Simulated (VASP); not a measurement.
# WS2 (R3m) in VASP: further runs, part 2 of 5

VASP 6.6.1. Earlier steps stand in the parts before.

## Step 9: Equation of state, r2SCAN, 17.21 Å³/atom

Input file INCAR:

```
PREC = Accurate ; ENCUT = 350
EDIFF = 1E-6 ; ISMEAR = 0
SIGMA = 0.05 ; LREAL = False
LASPH = True ; NELM = 100
ALGO = Normal ; ISIF = 2
LWAVE = False ; LCHARG = False
METAGGA = R2SCAN ; LMIXTAU = True
ADDGRID = False
```

Input file KPOINTS:

```
Automatic mesh
0
Gamma
  2 2 2
```

Input file POSCAR:

```
WS2
1.0
    1.5630494145      0.9024270003      6.1010731843
   -1.5630494145      0.9024270003      6.1010731843
    0.0000000000     -1.8048540005      6.1010731843
W S
1 2
Direct
    0.0000000000      0.0000000000      0.0000000000
    0.5810000000      0.5810000000      0.5810000000
    0.7503000000      0.7503000000      0.7503000000
```

Potentials or basis: VASP PAW PBE potentials, release 64 (W_sv, S).

The run is started by

```sh
$ cat potpaw_PBE.64/W_sv/POTCAR potpaw_PBE.64/S/POTCAR > POTCAR
$ mpirun -np 1 vasp_std > vasp.out
```

It took 35 s on 1 thread of Intel Xeon Platinum 8488C (Sapphire Rapids), shared host; peak memory 0.25 GiB.

These settings aren't checked as converged: the numbers below hold their error.

Results:

| Property | Result |
| --- | --- |
| Free energy | -68.9412 eV |
| Pressure | 12.0 GPa |
| Largest force | 1.259 eV/Å |
| Band gap on the k mesh | 2.26 eV, indirect (least direct gap 2.41 eV) |

Caveat: the k mesh is coarse (spacing up to 1.17 Å⁻¹), so the values aren't converged; the PAW data sets were made with another functional, which shifts forces and pressure a little; spin-orbit coupling is left out, which moves the levels of the heavy elements.

## Step 10: Equation of state, r2SCAN, 18.28 Å³/atom

INCAR is that of step 9.

KPOINTS is that of step 9.

Input file POSCAR:

```
WS2
1.0
    1.5946346802      0.9206627619      6.2243604045
   -1.5946346802      0.9206627619      6.2243604045
    0.0000000000     -1.8413255237      6.2243604045
W S
1 2
Direct
    0.0000000000      0.0000000000      0.0000000000
    0.5810000000      0.5810000000      0.5810000000
    0.7503000000      0.7503000000      0.7503000000
```

The run is started by

```sh
$ cat potpaw_PBE.64/W_sv/POTCAR potpaw_PBE.64/S/POTCAR > POTCAR
$ mpirun -np 1 vasp_std > vasp.out
```

Run time: 32 s. Hardware: 1 thread of Intel Xeon Platinum 8488C (Sapphire Rapids), shared host; peak memory 0.25 GiB.

These settings aren't checked as converged: the numbers below hold their error.

What came out:

```
Free energy            : -69.0640 eV
Pressure               : 0.6 GPa
Largest force          : 0.722 eV/Å
Band gap on the k mesh : 2.12 eV, indirect (least direct gap 2.28 eV)
```

Caveat: the k mesh is coarse (spacing up to 1.15 Å⁻¹), so the values aren't converged; the PAW data sets were made with another functional, which shifts forces and pressure a little; spin-orbit coupling is left out, which moves the levels of the heavy elements.

## Step 11: Equation of state, r2SCAN, 17.21 Å³/atom

Edit INCAR of step 10 so:

```diff
@@ -1,2 +1,2 @@
-PREC = Accurate ; ENCUT = 350
+PREC = Accurate ; ENCUT = 400
 EDIFF = 1E-6 ; ISMEAR = 0
```

KPOINTS is that of step 10.

Input file POSCAR:

```
WS2
1.0
    1.5630494145      0.9024270003      6.1010731843
   -1.5630494145      0.9024270003      6.1010731843
    0.0000000000     -1.8048540005      6.1010731843
W S
1 2
Direct
    0.0000000000      0.0000000000      0.0000000000
    0.5810000000      0.5810000000      0.5810000000
    0.7503000000      0.7503000000      0.7503000000
```

The run is started by

```sh
$ cat potpaw_PBE.64/W_sv/POTCAR potpaw_PBE.64/S/POTCAR > POTCAR
$ mpirun -np 1 vasp_std > vasp.out
```

Wall time 39 s (1 thread of Intel Xeon Platinum 8488C (Sapphire Rapids), shared host); peak memory 0.27 GiB.

These settings aren't checked as converged: the numbers below hold their error.

Results:

```
Free energy            : -68.9433 eV
Pressure               : 12.1 GPa
Largest force          : 1.258 eV/Å
Band gap on the k mesh : 2.26 eV, indirect (least direct gap 2.41 eV)
```

Caveat: the k mesh is coarse (spacing up to 1.17 Å⁻¹), so the values aren't converged; the PAW data sets were made with another functional, which shifts forces and pressure a little; spin-orbit coupling is left out, which moves the levels of the heavy elements.

## Step 12: Equation of state, r2SCAN, 18.28 Å³/atom

INCAR is that of step 11.

KPOINTS is that of step 11.

Input file POSCAR:

```
WS2
1.0
    1.5946346802      0.9206627619      6.2243604045
   -1.5946346802      0.9206627619      6.2243604045
    0.0000000000     -1.8413255237      6.2243604045
W S
1 2
Direct
    0.0000000000      0.0000000000      0.0000000000
    0.5810000000      0.5810000000      0.5810000000
    0.7503000000      0.7503000000      0.7503000000
```

Potentials or basis: VASP PAW PBE potentials, release 64 (W_sv, S).

The run is started by

```sh
$ cat potpaw_PBE.64/W_sv/POTCAR potpaw_PBE.64/S/POTCAR > POTCAR
$ mpirun -np 1 vasp_std > vasp.out
```

Wall time 42 s (1 thread of Intel Xeon Platinum 8488C (Sapphire Rapids), shared host); peak memory 0.27 GiB.

The run converged, but some of its settings lie outside the range that counts as converged, so its numbers aren't taken as properties of the crystal.

What came out:

```
Free energy            : -69.0664 eV
Pressure               : 0.7 GPa
Largest force          : 0.722 eV/Å
Band gap on the k mesh : 2.12 eV, indirect (least direct gap 2.28 eV)
```

Caveat: the k mesh is coarse (spacing up to 1.15 Å⁻¹), so the values aren't converged; the PAW data sets were made with another functional, which shifts forces and pressure a little; spin-orbit coupling is left out, which moves the levels of the heavy elements.

## Step 13: Equation of state, r2SCAN, 17.21 Å³/atom

Edit INCAR of step 12 so:

```diff
@@ -1,2 +1,2 @@
-PREC = Accurate ; ENCUT = 400
+PREC = Accurate ; ENCUT = 500
 EDIFF = 1E-6 ; ISMEAR = 0
```

KPOINTS is that of step 12.

Input file POSCAR:

```
WS2
1.0
    1.5630494145      0.9024270003      6.1010731843
   -1.5630494145      0.9024270003      6.1010731843
    0.0000000000     -1.8048540005      6.1010731843
W S
1 2
Direct
    0.0000000000      0.0000000000      0.0000000000
    0.5810000000      0.5810000000      0.5810000000
    0.7503000000      0.7503000000      0.7503000000
```

The run is started by

```sh
$ cat potpaw_PBE.64/W_sv/POTCAR potpaw_PBE.64/S/POTCAR > POTCAR
$ mpirun -np 1 vasp_std > vasp.out
```

Wall time 57 s (1 thread of Intel Xeon Platinum 8488C (Sapphire Rapids), shared host); peak memory 0.36 GiB.

These settings aren't checked as converged: the numbers below hold their error.

Results:

```
Free energy            : -68.9433 eV
Pressure               : 12.1 GPa
Largest force          : 1.258 eV/Å
Band gap on the k mesh : 2.26 eV, indirect (least direct gap 2.41 eV)
```

Caveat: the k mesh is coarse (spacing up to 1.17 Å⁻¹), so the values aren't converged; the PAW data sets were made with another functional, which shifts forces and pressure a little; spin-orbit coupling is left out, which moves the levels of the heavy elements.

## Step 14: Equation of state, r2SCAN, 18.28 Å³/atom

INCAR is that of step 13.

KPOINTS is that of step 13.

Input file POSCAR:

```
WS2
1.0
    1.5946346802      0.9206627619      6.2243604045
   -1.5946346802      0.9206627619      6.2243604045
    0.0000000000     -1.8413255237      6.2243604045
W S
1 2
Direct
    0.0000000000      0.0000000000      0.0000000000
    0.5810000000      0.5810000000      0.5810000000
    0.7503000000      0.7503000000      0.7503000000
```

The run is started by

```sh
$ cat potpaw_PBE.64/W_sv/POTCAR potpaw_PBE.64/S/POTCAR > POTCAR
$ mpirun -np 1 vasp_std > vasp.out
```

Run time: 55 s. Hardware: 1 thread of Intel Xeon Platinum 8488C (Sapphire Rapids), shared host; peak memory 0.35 GiB.

These settings aren't checked as converged: the numbers below hold their error.

Results:

```yaml
Free_energy: -69.0663 eV
Pressure: 0.7 GPa
Largest_force: 0.722 eV/Å
Band_gap_on_the_k_mesh: 2.12 eV, indirect (least direct gap 2.28 eV)
```

Caveat: the k mesh is coarse (spacing up to 1.15 Å⁻¹), so the values aren't converged; the PAW data sets were made with another functional, which shifts forces and pressure a little; spin-orbit coupling is left out, which moves the levels of the heavy elements.

## Step 15: Equation of state, r2SCAN, 17.21 Å³/atom

Edit INCAR of step 14 so:

```diff
@@ -1,2 +1,2 @@
-PREC = Accurate ; ENCUT = 500
+PREC = Accurate ; ENCUT = 600
 EDIFF = 1E-6 ; ISMEAR = 0
```

KPOINTS is that of step 14.

Input file POSCAR:

```
WS2
1.0
    1.5630494145      0.9024270003      6.1010731843
   -1.5630494145      0.9024270003      6.1010731843
    0.0000000000     -1.8048540005      6.1010731843
W S
1 2
Direct
    0.0000000000      0.0000000000      0.0000000000
    0.5810000000      0.5810000000      0.5810000000
    0.7503000000      0.7503000000      0.7503000000
```

Potentials or basis: VASP PAW PBE potentials, release 64 (W_sv, S).

The run is started by

```sh
$ cat potpaw_PBE.64/W_sv/POTCAR potpaw_PBE.64/S/POTCAR > POTCAR
$ mpirun -np 1 vasp_std > vasp.out
```

Run time: 1.8 min. Hardware: 1 thread of Intel Xeon Platinum 8488C (Sapphire Rapids), shared host; peak memory 0.43 GiB.

The run converged, but some of its settings lie outside the range that counts as converged, so its numbers aren't taken as properties of the crystal.

What came out:

```yaml
Free_energy: -68.9446 eV
Pressure: 12.1 GPa
Largest_force: 1.259 eV/Å
Band_gap_on_the_k_mesh: 2.26 eV, indirect (least direct gap 2.41 eV)
```

Caveat: the k mesh is coarse (spacing up to 1.17 Å⁻¹), so the values aren't converged; the PAW data sets were made with another functional, which shifts forces and pressure a little; spin-orbit coupling is left out, which moves the levels of the heavy elements.

## Step 16: Equation of state, r2SCAN, 18.28 Å³/atom

INCAR is that of step 15.

KPOINTS is that of step 15.

Input file POSCAR:

```
WS2
1.0
    1.5946346802      0.9206627619      6.2243604045
   -1.5946346802      0.9206627619      6.2243604045
    0.0000000000     -1.8413255237      6.2243604045
W S
1 2
Direct
    0.0000000000      0.0000000000      0.0000000000
    0.5810000000      0.5810000000      0.5810000000
    0.7503000000      0.7503000000      0.7503000000
```

The run is started by

```sh
$ cat potpaw_PBE.64/W_sv/POTCAR potpaw_PBE.64/S/POTCAR > POTCAR
$ mpirun -np 1 vasp_std > vasp.out
```

Wall time 89 s (1 thread of Intel Xeon Platinum 8488C (Sapphire Rapids), shared host); peak memory 0.42 GiB.

These settings aren't checked as converged: the numbers below hold their error.

Results:

| Quantity | Value |
| --- | --- |
| Free energy | -69.0677 eV |
| Pressure | 0.8 GPa |
| Largest force | 0.722 eV/Å |
| Band gap on the k mesh | 2.12 eV, indirect (least direct gap 2.28 eV) |

Caveat: the k mesh is coarse (spacing up to 1.15 Å⁻¹), so the values aren't converged; the PAW data sets were made with another functional, which shifts forces and pressure a little; spin-orbit coupling is left out, which moves the levels of the heavy elements.

## Step 17: Equation of state, r2SCAN, 17.21 Å³/atom

Edit INCAR of step 16 so:

```diff
@@ -1,2 +1,2 @@
-PREC = Accurate ; ENCUT = 600
+PREC = Accurate ; ENCUT = 200
 EDIFF = 1E-6 ; ISMEAR = 0
```

Input file KPOINTS:

```
Automatic mesh
0
Gamma
  4 4 4
```

Input file POSCAR:

```
WS2
1.0
    1.5630494145      0.9024270003      6.1010731843
   -1.5630494145      0.9024270003      6.1010731843
    0.0000000000     -1.8048540005      6.1010731843
W S
1 2
Direct
    0.0000000000      0.0000000000      0.0000000000
    0.5810000000      0.5810000000      0.5810000000
    0.7503000000      0.7503000000      0.7503000000
```

The run is started by

```sh
$ cat potpaw_PBE.64/W_sv/POTCAR potpaw_PBE.64/S/POTCAR > POTCAR
$ mpirun -np 1 vasp_std > vasp.out
```

Run time: 46 s. Hardware: 1 thread of Intel Xeon Platinum 8488C (Sapphire Rapids), shared host; peak memory 0.16 GiB.

The run converged, but a check on its numbers failed (symmetry, net force, bounds or a known fault of this set-up), so they aren't taken as properties of the crystal.

Caveat: the k mesh is coarse (spacing up to 0.59 Å⁻¹), so the values aren't converged; the cutoff lies under the usual one of these potentials, so the numbers hold a large basis-set error; the PAW data sets were made with another functional, which shifts forces and pressure a little; spin-orbit coupling is left out, which moves the levels of the heavy elements.

## Step 18: Equation of state, r2SCAN, 18.28 Å³/atom

INCAR is that of step 17.

KPOINTS is that of step 17.

Input file POSCAR:

```
WS2
1.0
    1.5946346802      0.9206627619      6.2243604045
   -1.5946346802      0.9206627619      6.2243604045
    0.0000000000     -1.8413255237      6.2243604045
W S
1 2
Direct
    0.0000000000      0.0000000000      0.0000000000
    0.5810000000      0.5810000000      0.5810000000
    0.7503000000      0.7503000000      0.7503000000
```

Potentials or basis: VASP PAW PBE potentials, release 64 (W_sv, S).

The run is started by

```sh
$ cat potpaw_PBE.64/W_sv/POTCAR potpaw_PBE.64/S/POTCAR > POTCAR
$ mpirun -np 1 vasp_std > vasp.out
```

Run time: 39 s. Hardware: 1 thread of Intel Xeon Platinum 8488C (Sapphire Rapids), shared host; peak memory 0.17 GiB.

The run converged, but a check on its numbers failed (symmetry, net force, bounds or a known fault of this set-up), so they aren't taken as properties of the crystal.

Caveat: the k mesh is coarse (spacing up to 0.57 Å⁻¹), so the values aren't converged; the cutoff lies under the usual one of these potentials, so the numbers hold a large basis-set error; the PAW data sets were made with another functional, which shifts forces and pressure a little; spin-orbit coupling is left out, which moves the levels of the heavy elements.

## Step 19: Equation of state, r2SCAN, 17.21 Å³/atom

Edit INCAR of step 18 so:

```diff
@@ -1,2 +1,2 @@
-PREC = Accurate ; ENCUT = 200
+PREC = Accurate ; ENCUT = 250
 EDIFF = 1E-6 ; ISMEAR = 0
```

KPOINTS is that of step 18.

Input file POSCAR:

```
WS2
1.0
    1.5630494145      0.9024270003      6.1010731843
   -1.5630494145      0.9024270003      6.1010731843
    0.0000000000     -1.8048540005      6.1010731843
W S
1 2
Direct
    0.0000000000      0.0000000000      0.0000000000
    0.5810000000      0.5810000000      0.5810000000
    0.7503000000      0.7503000000      0.7503000000
```

The run is started by

```sh
$ cat potpaw_PBE.64/W_sv/POTCAR potpaw_PBE.64/S/POTCAR > POTCAR
$ mpirun -np 1 vasp_std > vasp.out
```

Run time: 47 s. Hardware: 1 thread of Intel Xeon Platinum 8488C (Sapphire Rapids), shared host; peak memory 0.2 GiB.

The run converged, but a check on its numbers failed (symmetry, net force, bounds or a known fault of this set-up), so they aren't taken as properties of the crystal.

Caveat: the k mesh is coarse (spacing up to 0.59 Å⁻¹), so the values aren't converged; the cutoff lies under the usual one of these potentials, so the numbers hold a large basis-set error; the PAW data sets were made with another functional, which shifts forces and pressure a little; spin-orbit coupling is left out, which moves the levels of the heavy elements.

## Step 20: Equation of state, r2SCAN, 18.28 Å³/atom

INCAR is that of step 19.

KPOINTS is that of step 19.

Input file POSCAR:

```
WS2
1.0
    1.5946346802      0.9206627619      6.2243604045
   -1.5946346802      0.9206627619      6.2243604045
    0.0000000000     -1.8413255237      6.2243604045
W S
1 2
Direct
    0.0000000000      0.0000000000      0.0000000000
    0.5810000000      0.5810000000      0.5810000000
    0.7503000000      0.7503000000      0.7503000000
```

The run is started by

```sh
$ cat potpaw_PBE.64/W_sv/POTCAR potpaw_PBE.64/S/POTCAR > POTCAR
$ mpirun -np 1 vasp_std > vasp.out
```

Run time: 50 s. Hardware: 1 thread of Intel Xeon Platinum 8488C (Sapphire Rapids), shared host; peak memory 0.21 GiB.

The run converged, but a check on its numbers failed (symmetry, net force, bounds or a known fault of this set-up), so they aren't taken as properties of the crystal.

Caveat: the k mesh is coarse (spacing up to 0.57 Å⁻¹), so the values aren't converged; the cutoff lies under the usual one of these potentials, so the numbers hold a large basis-set error; the PAW data sets were made with another functional, which shifts forces and pressure a little; spin-orbit coupling is left out, which moves the levels of the heavy elements.

## Step 21: Equation of state, r2SCAN, 17.21 Å³/atom

Edit INCAR of step 20 so:

```diff
@@ -1,2 +1,2 @@
-PREC = Accurate ; ENCUT = 250
+PREC = Accurate ; ENCUT = 200
 EDIFF = 1E-6 ; ISMEAR = 0
```

Input file KPOINTS:

```
Automatic mesh
0
Gamma
  5 5 5
```

Input file POSCAR:

```
WS2
1.0
    1.5630494145      0.9024270003      6.1010731843
   -1.5630494145      0.9024270003      6.1010731843
    0.0000000000     -1.8048540005      6.1010731843
W S
1 2
Direct
    0.0000000000      0.0000000000      0.0000000000
    0.5810000000      0.5810000000      0.5810000000
    0.7503000000      0.7503000000      0.7503000000
```

Potentials or basis: VASP PAW PBE potentials, release 64 (W_sv, S).

The run is started by

```sh
$ cat potpaw_PBE.64/W_sv/POTCAR potpaw_PBE.64/S/POTCAR > POTCAR
$ mpirun -np 1 vasp_std > vasp.out
```

It took 52 s on 1 thread of Intel Xeon Platinum 8488C (Sapphire Rapids), shared host; peak memory 0.16 GiB.

The run converged, but a check on its numbers failed (symmetry, net force, bounds or a known fault of this set-up), so they aren't taken as properties of the crystal.

Caveat: the k mesh is coarse (spacing up to 0.47 Å⁻¹), so the values aren't converged; the cutoff lies under the usual one of these potentials, so the numbers hold a large basis-set error; the PAW data sets were made with another functional, which shifts forces and pressure a little; spin-orbit coupling is left out, which moves the levels of the heavy elements; an odd mesh through Γ misses points on the zone boundary, where band edges often lie.

## Step 22: Equation of state, r2SCAN, 18.28 Å³/atom

INCAR is that of step 21.

KPOINTS is that of step 21.

Input file POSCAR:

```
WS2
1.0
    1.5946346802      0.9206627619      6.2243604045
   -1.5946346802      0.9206627619      6.2243604045
    0.0000000000     -1.8413255237      6.2243604045
W S
1 2
Direct
    0.0000000000      0.0000000000      0.0000000000
    0.5810000000      0.5810000000      0.5810000000
    0.7503000000      0.7503000000      0.7503000000
```

The run is started by

```sh
$ cat potpaw_PBE.64/W_sv/POTCAR potpaw_PBE.64/S/POTCAR > POTCAR
$ mpirun -np 1 vasp_std > vasp.out
```

Wall time 61 s (1 thread of Intel Xeon Platinum 8488C (Sapphire Rapids), shared host); peak memory 0.16 GiB.

The run converged, but a check on its numbers failed (symmetry, net force, bounds or a known fault of this set-up), so they aren't taken as properties of the crystal.

Caveat: the k mesh is coarse (spacing up to 0.46 Å⁻¹), so the values aren't converged; the cutoff lies under the usual one of these potentials, so the numbers hold a large basis-set error; the PAW data sets were made with another functional, which shifts forces and pressure a little; spin-orbit coupling is left out, which moves the levels of the heavy elements; an odd mesh through Γ misses points on the zone boundary, where band edges often lie.

## Step 23: Equation of state, r2SCAN, 17.21 Å³/atom

Edit INCAR of step 22 so:

```diff
@@ -1,2 +1,2 @@
-PREC = Accurate ; ENCUT = 200
+PREC = Accurate ; ENCUT = 350
 EDIFF = 1E-6 ; ISMEAR = 0
```

Input file KPOINTS:

```
Automatic mesh
0
Gamma
  4 4 4
```

Input file POSCAR:

```
WS2
1.0
    1.5630494145      0.9024270003      6.1010731843
   -1.5630494145      0.9024270003      6.1010731843
    0.0000000000     -1.8048540005      6.1010731843
W S
1 2
Direct
    0.0000000000      0.0000000000      0.0000000000
    0.5810000000      0.5810000000      0.5810000000
    0.7503000000      0.7503000000      0.7503000000
```

The run is started by

```sh
$ cat potpaw_PBE.64/W_sv/POTCAR potpaw_PBE.64/S/POTCAR > POTCAR
$ mpirun -np 1 vasp_std > vasp.out
```

Wall time 61 s (1 thread of Intel Xeon Platinum 8488C (Sapphire Rapids), shared host); peak memory 0.25 GiB.

The run converged, but some of its settings lie outside the range that counts as converged, so its numbers aren't taken as properties of the crystal.

Results:

```yaml
Free_energy: -70.0440 eV
Pressure: 8.0 GPa
Largest_force: 0.793 eV/Å
Band_gap_on_the_k_mesh: 1.49 eV, indirect (least direct gap 2.49 eV)
```

Caveat: the k mesh is coarse (spacing up to 0.59 Å⁻¹), so the values aren't converged; the PAW data sets were made with another functional, which shifts forces and pressure a little; spin-orbit coupling is left out, which moves the levels of the heavy elements.

## Step 24: Equation of state, r2SCAN, 18.28 Å³/atom

INCAR is that of step 23.

KPOINTS is that of step 23.

Input file POSCAR:

```
WS2
1.0
    1.5946346802      0.9206627619      6.2243604045
   -1.5946346802      0.9206627619      6.2243604045
    0.0000000000     -1.8413255237      6.2243604045
W S
1 2
Direct
    0.0000000000      0.0000000000      0.0000000000
    0.5810000000      0.5810000000      0.5810000000
    0.7503000000      0.7503000000      0.7503000000
```

Potentials or basis: VASP PAW PBE potentials, release 64 (W_sv, S).

The run is started by

```sh
$ cat potpaw_PBE.64/W_sv/POTCAR potpaw_PBE.64/S/POTCAR > POTCAR
$ mpirun -np 1 vasp_std > vasp.out
```

Wall time 71 s (1 thread of Intel Xeon Platinum 8488C (Sapphire Rapids), shared host); peak memory 0.25 GiB.

The run converged, but some of its settings lie outside the range that counts as converged, so its numbers aren't taken as properties of the crystal.

What came out:

* Free energy: -70.0954 eV
* Pressure: -2.7 GPa
* Largest force: 0.884 eV/Å
* Band gap on the k mesh: 1.49 eV, indirect (least direct gap 2.38 eV)

Caveat: the k mesh is coarse (spacing up to 0.57 Å⁻¹), so the values aren't converged; the PAW data sets were made with another functional, which shifts forces and pressure a little; spin-orbit coupling is left out, which moves the levels of the heavy elements.

(Continued in part 3 of 5.)
